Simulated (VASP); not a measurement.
# Cd (P6_3/mmc) in VASP: notebook

Cd is run at these levels: BLYP; tasks: single point, relaxation of cell and atoms.

Everything below comes from runs of VASP 6.6.1. Logs are shortened: lines on timing, memory, paths and dates and some standing lists are left out, and cuts for length are marked.

### 1 The cell of the first run

The structure is hexagonal, space group P6_3/mmc (No. 194). The conventional cell has a = 3.084 Å, b = 3.084 Å, c = 6.506 Å, α = 90.00°, β = 90.00°, γ = 120.00°. Within 4.1 Å of Cd (site symmetry -6m2) lie 12 Cd at 3.08 to 3.71 Å.

### 2 Single point, BLYP

INCAR

```
SYSTEM = Cd
PREC = Accurate
ENCUT = 520
EDIFF = 1E-6
ISMEAR = 0
SIGMA = 0.1
LREAL = .False.
LASPH = .True.
NELM = 80
ALGO = Fast
ISIF = 2
LWAVE = .False.
LCHARG = .False.
GGA = B5
ALDAX = 1.0
AGGAX = 1.0
AGGAC = 1.0
ALDAC = 0.0
NBANDS = 19
```

KPOINTS

```
Automatic mesh
0
Gamma
  15 15 8
  0 0 0
```

POSCAR

```
Cd
1.0
    3.0836058673      0.0000000000      0.0000000000
   -1.5418029336      2.6704810163      0.0000000000
    0.0000000000      0.0000000000      6.5057177046
Cd
2
Direct
    0.3333333333      0.6666666667      0.2500000000
    0.6666666667      0.3333333333      0.7500000000
```

Potentials or basis: VASP PAW PBE potentials, release 64 (Cd).

Run with:

```console
$ cat potpaw_PBE.64/Cd/POTCAR > POTCAR
$ mpirun -np 1 vasp_std > vasp.out
```

OUTCAR:

```text
SYSTEM = Cd
   PREC = Accurate
   ENCUT = 520
   EDIFF = 1E-6
   ISMEAR = 0
   LREAL = .False.
   LASPH = .True.
   NELM = 80
   ISIF = 2
   GGA = B5

 ion  position               nearest neighbor table
   1  0.333  0.667  0.250-   2 3.71   2 3.71   2 3.71   2 3.71   2 3.71   2 3.71
   2  0.667  0.333  0.750-   1 3.71   1 3.71   1 3.71   1 3.71   1 3.71   1 3.71

  LATTYP: Found a hexagonal cell.
 ALAT       =     3.0836058673
 C/A-ratio  =     2.1097760170

  Lattice vectors:

 A1 = (   3.0836058673,   0.0000000000,   0.0000000000)
 A2 = (  -1.5418029336,   2.6704810163,   0.0000000000)
 A3 = (   0.0000000000,   0.0000000000,   6.5057177046)

Analysis of symmetry for initial positions (statically):
=====================================================================
 Subroutine PRICEL returns:
 Original cell was already a primitive cell.

 Routine SETGRP: Setting up the symmetry group for a
 hexagonal supercell.

 Subroutine GETGRP returns: Found 24 space group operations
 (whereof 12 operations were pure point group operations)
 out of a pool of 24 trial point group operations.

The static configuration has the point symmetry D_3d.
 The point group associated with its full space group is D_6h.

Analysis of symmetry for dynamics (positions and initial velocities):
=====================================================================
 Subroutine PRICEL returns:
 Original cell was already a primitive cell.

 Routine SETGRP: Setting up the symmetry group for a
 hexagonal supercell.

 Subroutine GETGRP returns: Found 24 space group operations
 (whereof 12 operations were pure point group operations)
 out of a pool of 24 trial point group operations.

The dynamic configuration has the point symmetry D_3d.
 The point group associated with its full space group is D_6h.

 Subroutine INISYM returns: Found 24 space group operations
 (whereof 12 operations are pure point group operations),
 and found     1 'primitive' translations

----------------------------------------------------------------------------------------

                                     Primitive cell

  volume of cell :      53.5727

  direct lattice vectors                    reciprocal lattice vectors
     3.083605867  0.000000000  0.000000000     0.324295660  0.187232187  0.000000000
    -1.541802934  2.670481016  0.000000000     0.000000000  0.374464373  0.000000000
     0.000000000  0.000000000  6.505717705     0.000000000  0.000000000  0.153710942

  length of vectors
     3.083605867  3.083605867  6.505717705     0.374464373  0.374464373  0.153710942

  position of ions in fractional coordinates (direct lattice)
     0.333333333  0.666666667  0.250000000
     0.666666667  0.333333333  0.750000000

  ion indices of the primitive-cell ions
   primitive index   ion index
                 1           1
                 2           2

----------------------------------------------------------------------------------------

 KPOINTS: Automatic mesh

Automatic generation of k-mesh.
 Grid dimensions read from file:
 generate k-points for:   15   15    8

 Generating k-lattice:

  Cartesian coordinates                     Fractional coordinates (reciprocal lattice)
     0.021619711  0.012482146  0.000000000     0.066666667 -0.000000000  0.000000000
     0.000000000  0.024964292  0.000000000     0.000000000  0.066666667  0.000000000
     0.000000000  0.000000000  0.019213868     0.000000000  0.000000000  0.125000000

  Length of vectors
     0.024964292  0.024964292  0.019213868

  Shift w.r.t. Gamma in fractional coordinates (k-lattice)
     0.000000000  0.000000000  0.000000000

 Subroutine IBZKPT returns following result:
 ===========================================

 Found    135 irreducible k-points:

 Following reciprocal coordinates:
            Coordinates               Weight
  0.000000  0.000000  0.000000      1.000000
  0.066667  0.000000  0.000000      6.000000
  0.133333 -0.000000  0.000000      6.000000
  0.200000  0.000000  0.000000      6.000000
  0.266667 -0.000000  0.000000      6.000000
  0.333333  0.000000  0.000000      6.000000
[... 16 lines left out ...]
  0.333333  0.200000  0.000000     12.000000
  0.400000  0.200000  0.000000      6.000000
 [... further k-points ...]
   k-points           NKPTS =    135   k-points in BZ     NKDIM =    135   number of bands    NBANDS=     19
   number of dos      NEDOS =    301   number of ions     NIONS =      2
   total plane-waves  NPLWV =  27648
   dimension x,y,z NGX =    24 NGY =   24 NGZ =   48
   dimension x,y,z NGXF=    48 NGYF=   48 NGZF=   96
   ions per type =               2
   NGX,Y,Z   is equivalent  to a cutoff of  12.94, 12.94, 12.27 a.u.
   NGXF,Y,Z  is equivalent  to a cutoff of  25.88, 25.88, 24.53 a.u.
 SYSTEM =  Cd
   PREC   = accura    normal or accurate (medium, high low for compatibility)
   ISTART =      0    job   : 0-new  1-cont  2-samecut
   ICHARG =      2    charge: 1-file 2-atom 10-const
   ISPIN  =      1    spin polarized calculation?
   LNONCOLLINEAR =      F non collinear calculations
   LSORBIT =      F    spin-orbit coupling
   LASPH  =      T    aspherical Exc in radial PAW
   ENCUT  =  520.0 eV  38.22 Ry    6.18 a.u.   5.73  5.73 12.10*2*pi/ulx,y,z
   NELM   =     80;   NELMIN=  2; NELMDL= -5     # of ELM steps
   EDIFF  = 0.1E-05   stopping-criterion for ELM
   LREAL  =      F    real-space projection
   EDIFFG = 0.1E-04   stopping-criterion for IOM
   NSW    =      0    number of steps for IOM
   IBRION =     -1    ionic relax: 0-MD 1-quasi-New 2-CG
   NFREE  =      0    steps in history (QN), initial steepest desc. (CG)
   ISIF   =      2    stress and relaxation
   ISYM   =      2    0-nonsym 1-usesym 2-fastsym
   POTIM  = 0.5000    time-step for ionic-motion
   TEBEG  =    0.0;   TEEND  =   0.0 temperature during run
   PSTRESS=    0.0 pullay stress
   NELECT =      24.0000    total number of electrons
   NUPDOWN=      -1.0000    fix difference up-down
   EMIN   =  10.00;   EMAX   =-10.00  energy-range for DOS
   EFERMI =   0.00;   METHOD = LEGACY
   ISMEAR =     0;   SIGMA  =   0.10  broadening in eV -4-tet -1-fermi 0-gaus
   EFERMI_NEDOS =   21; number of points for ismear=-14 and -15
   IALGO  =     68    algorithm
   IMIX   =      4    mixing-type and parameters
     AMIX     =   0.40;   BMIX     =  1.00
     AMIX_MAG =   1.60;   BMIX_MAG =  1.00
  volume/ion in A,a.u.               =      26.79       180.76
  Fermi-wavevector in a.u.,A,eV,Ry     =   1.252653  2.367171 21.349433  1.569139
  Thomas-Fermi vector in A             =   2.386543
   LORBIT       =      0    0 simple, 1 ext, 2 COOP (PROOUT), +10 PAW based schemes
   GGA     = B5    functional components
   LHFCALC =     F    Hartree Fock is set to
   AEXX    =    0.0000 exact exchange contribution
   IVDW    =     0    specifies the selected vdW correction
   LEPSILON=     F    determine dielectric tensor
   LRPA    =     F    only Hartree local field effects (RPA)
 non-spin polarized calculation
 RMM-DIIS sequential band-by-band and
 Gauss-broadening in eV      SIGMA  =   0.10
  energy-cutoff  :      520.00
  volume of cell :       53.57
 maximum number of plane-waves:      1458
 NGX is ok and might be reduce to    24
   NGX = 11   NGY = 11   NGZ = 25

 number of electron      23.9999997 magnetization

 Free energy of the ion-electron system (eV)
  ---------------------------------------------------
  ext. energy  EPLUGINS =         0.00000000
  ---------------------------------------------------
  free energy    TOTEN  =        -0.27012008 eV

  energy without entropy =       -0.26750960  energy(sigma->0) =       -0.26881484

 E-fermi :   2.0055     XC(G=0):  -9.3455

 val. band max:        1.9848014246   @ k =   0.4667   0.0667   0.5000
 cond. band min:       2.0172750196   @ k =   0.4000   0.2000   0.3750
 fundamental gap:      0.0324735949
 Fermi energy:         2.0054748774

 k-point     1 :       0.0000    0.0000    0.0000
  band No.  band energies     occupation
      1      -7.3379      2.00000
      2      -7.2749      2.00000
      3      -6.9288      2.00000
      4      -6.9288      2.00000
      5      -6.9132      2.00000
      6      -6.9132      2.00000
[... 11 lines left out ...]
     18      16.8183      0.00000
     19      17.5370      0.00000

 k-point     2 :       0.0667    0.0000    0.0000
  band No.  band energies     occupation
      1      -7.3013      2.00000
      2      -7.2429      2.00000
      3      -6.9414      2.00000
      4      -6.9254      2.00000
      5      -6.8955      2.00000
      6      -6.8804      2.00000
[... 11 lines left out ...]
     18      16.3680      0.00000
     19      17.2889      0.00000

 k-point     3 :       0.1333   -0.0000    0.0000
  band No.  band energies     occupation
      1      -7.2231      2.00000
      2      -7.1714      2.00000
      3      -6.9664      2.00000
      4      -6.9374      2.00000
      5      -6.8003      2.00000
      6      -6.7865      2.00000
[... 11 lines left out ...]
     18      15.2830      0.00000
     19      15.8888      0.00000

 k-point     4 :       0.2000    0.0000    0.0000
  band No.  band energies     occupation
      1      -7.2162      2.00000
      2      -7.1442      2.00000
      3      -6.9373      2.00000
      4      -6.8608      2.00000
      5      -6.7056      2.00000
      6      -6.6565      2.00000
[... 11 lines left out ...]
     18      13.7955      0.00000
     19      14.6868      0.00000

 k-point     5 :       0.2667   -0.0000    0.0000
  band No.  band energies     occupation
      1      -7.2864      2.00000
      2      -7.2107      2.00000
      3      -6.8525      2.00000
      4      -6.8246      2.00000
      5      -6.7244      2.00000
      6      -6.7084      2.00000
[... 11 lines left out ...]
     18      13.0971      0.00000
     19      14.0101      0.00000
[... 334 lines left out ...]
      2      -7.0653      2.00000
      3      -6.9427      2.00000
      4      -6.8616      2.00000
      5      -6.8341      2.00000
      6      -6.8263      2.00000
[... 11 lines left out ...]
     18      10.4983      0.00000
     19      12.5317      0.00000

 k-point    22 :       0.2667    0.2000    0.0000
  band No.  band energies     occupation
      1      -7.1204      2.00000
      2      -7.0581      2.00000
      3      -7.0044      2.00000
      4      -6.8710      2.00000
      5      -6.7691      2.00000
      6      -6.6891      2.00000
[... 11 lines left out ...]
     18       9.5775      0.00000
     19      11.7318      0.00000

 k-point    23 :       0.3333    0.2000    0.0000
  band No.  band energies     occupation
      1      -7.1533      2.00000
      2      -7.0724      2.00000
      3      -7.0436      2.00000
      4      -6.8835      2.00000
      5      -6.7348      2.00000
      6      -6.6540      2.00000
[... 11 lines left out ...]
     18       9.0430      0.00000
     19      11.4110      0.00000

 k-point    24 :       0.4000    0.2000    0.0000
  band No.  band energies     occupation
      1      -7.1658      2.00000
      2      -7.0802      2.00000
      3      -7.0570      2.00000
      4      -6.8836      2.00000
      5      -6.7580      2.00000
      6      -6.5890      2.00000
[... 11 lines left out ...]
     18       8.9157      0.00000
     19      11.3195      0.00000

 [... further k-points ...]
[... 5 lines left out ...]
  --------------------------------------------------------------------------------------
  -------------------------------------------------------------------------------------
  Total        0.0802606      0.0802606      0.0115412      0.0000000     -0.0000000      0.0000000
  in kB        2.4003204      2.4003204      0.3451573      0.0000000     -0.0000000      0.0000000
  external PRESSURE =       1.7152660 kB  Pullay stress =       0.0000000 kB

 VOLUME and BASIS-vectors are now :
 -----------------------------------------------------------------------------
  energy-cutoff  :      520.00
  volume of cell :       53.57
      direct lattice vectors                 reciprocal lattice vectors
     3.083605867  0.000000000  0.000000000     0.324295660  0.187232187  0.000000000
    -1.541802934  2.670481016  0.000000000     0.000000000  0.374464373  0.000000000
     0.000000000  0.000000000  6.505717705     0.000000000  0.000000000  0.153710942

 POSITION                                       TOTAL-FORCE (eV/Angst)
 -----------------------------------------------------------------------------------
     -0.00000      1.78032      1.62643        -0.000000     -0.000000      0.000000
      1.54180      0.89016      4.87929         0.000000      0.000000      0.000000
 -----------------------------------------------------------------------------------
    total drift:                               -0.000000      0.000000     -0.000000

  FREE ENERGIE OF THE ION-ELECTRON SYSTEM (eV)
  ---------------------------------------------------
  free  energy   TOTEN  =        -0.2701200803 eV

  energy  without entropy=       -0.2675095976  energy(sigma->0) =       -0.26881484
```

Run time: 2.4 min. Hardware: 1 thread of AMD EPYC 7R13 (Zen 3), shared host; peak memory 0.21 GiB.

Results:

```
Free energy            : -0.2701 eV
Pressure               : 0.2 GPa
Band gap on the k mesh : zero (band 12 reaches 3.19 eV, above the bottom of band 13 at -0.17 eV)
```

Caveat: the PAW data sets were made with another functional, which shifts forces and pressure a little.

### 3 Relaxation of cell and atoms, BLYP

This run uses another cell than the first one, of 21.59 Å³/atom, 0.806 times its volume.

INCAR

```
SYSTEM = Cd
PREC = Accurate
ENCUT = 600
EDIFF = 1E-6
ISMEAR = 0
SIGMA = 0.1
LREAL = .False.
LASPH = .True.
NELM = 100
ALGO = Fast
ISIF = 3
LWAVE = .False.
LCHARG = .False.
GGA = B5
ALDAX = 1.0
AGGAX = 1.0
AGGAC = 1.0
ALDAC = 0.0
IBRION = 2
NSW = 70
EDIFFG = -0.01
```

KPOINTS is that of step 2.

POSCAR

```
Cd
1.0
    2.9788700000      0.0000000000      0.0000000000
   -1.4894350000      2.5797770946      0.0000000000
    0.0000000000      0.0000000000      5.6176500000
Cd
2
Direct
    0.3333333333      0.6666666667      0.2500000000
    0.6666666667      0.3333333333      0.7500000000
```

Potentials or basis: VASP PAW PBE potentials, release 64 (Cd).

Run with:

```console
$ cat potpaw_PBE.64/Cd/POTCAR > POTCAR
$ mpirun -np 1 vasp_std > vasp.out
```

It took 17 min on 1 thread of AMD EPYC 7R13 (Zen 3), shared host; peak memory 0.22 GiB.

It converged, with:

- Free energy: -0.2660 eV
- Relaxed volume: 26.91 Å³/atom
- Relaxed cell: a = 3.094 Å, b = 3.094 Å, c = 6.491 Å, α = 90.00°, β = 90.00°, γ = 120.00°
- Space group after relaxing (to 0.05 Å): P6_3/mmc (No. 194)
- Energy gained by relaxing: 102.3 meV/atom
- Ionic steps: 15
- Pressure after relaxing: 0.0 GPa
- Band gap on the k mesh: zero (band 12 reaches 3.12 eV, above the bottom of band 13 at -0.17 eV)

The path:
```
step  energy change (eV)  largest force (eV/Å)  pressure (GPa)  volume (Å³)
   1              0.0000                0.0000            8.16        43.17
   2             -0.1784                0.0000            1.12        50.41
   3             -0.1851                0.0000            0.43        51.87
   4             -0.1837                0.0000           -0.47        54.86
   5             -0.1866                0.0000           -0.05        53.23
   6             -0.1866                0.0000            0.00        53.01
   7             -0.1881                0.0000           -0.02        53.05
   8             -0.1926                0.0000            0.05        53.17
   9             -0.2015                0.0000           -0.04        53.35
  10             -0.1943                0.0000            0.66        53.50
  11             -0.2041                0.0000            0.04        53.42
  12             -0.2042                0.0000            0.20        53.45
  13             -0.2044                0.0000            0.12        53.44
  14             -0.2045                0.0000           -0.13        54.07
  15             -0.2045                0.0000           -0.03        53.82
```

Final structure:
```yaml
crystal:
  lattice:
    - [3.09420, 0.00000, 0.00000]
    - [-1.54710, 2.67966, 0.00000]
    - [0.00000, 0.00000, 6.49110]
  atoms:
    - { symbol: Cd, position: [0.33333, 0.66667, 0.25000] }
    - { symbol: Cd, position: [0.66667, 0.33333, 0.75000] }
```

Levels at points of the mesh, in eV from the Fermi level:
| k point | band 9 | band 10 | band 11 | band 12 | band 13 | band 14 | band 15 | band 16 |
| --- | --- | --- | --- | --- | --- | --- | --- | --- |
| (0.00, 0.00, 0.00) | -8.38 | -8.38 | -7.38 | -4.06 | -2.14 | 6.97 | 11.03 | 14.06 |
| (0.00, 0.00, 0.50) | -8.42 | -8.42 | -6.36 | -6.36 | 2.00 | 2.00 | 14.72 | 14.72 |

Caveat: the volume moved by over 15 % at a fixed basis, so the end points are rough; the PAW data sets were made with another functional, which shifts forces and pressure a little; the volume moved by +25 % from the deposited cell, more than functionals usually miss.
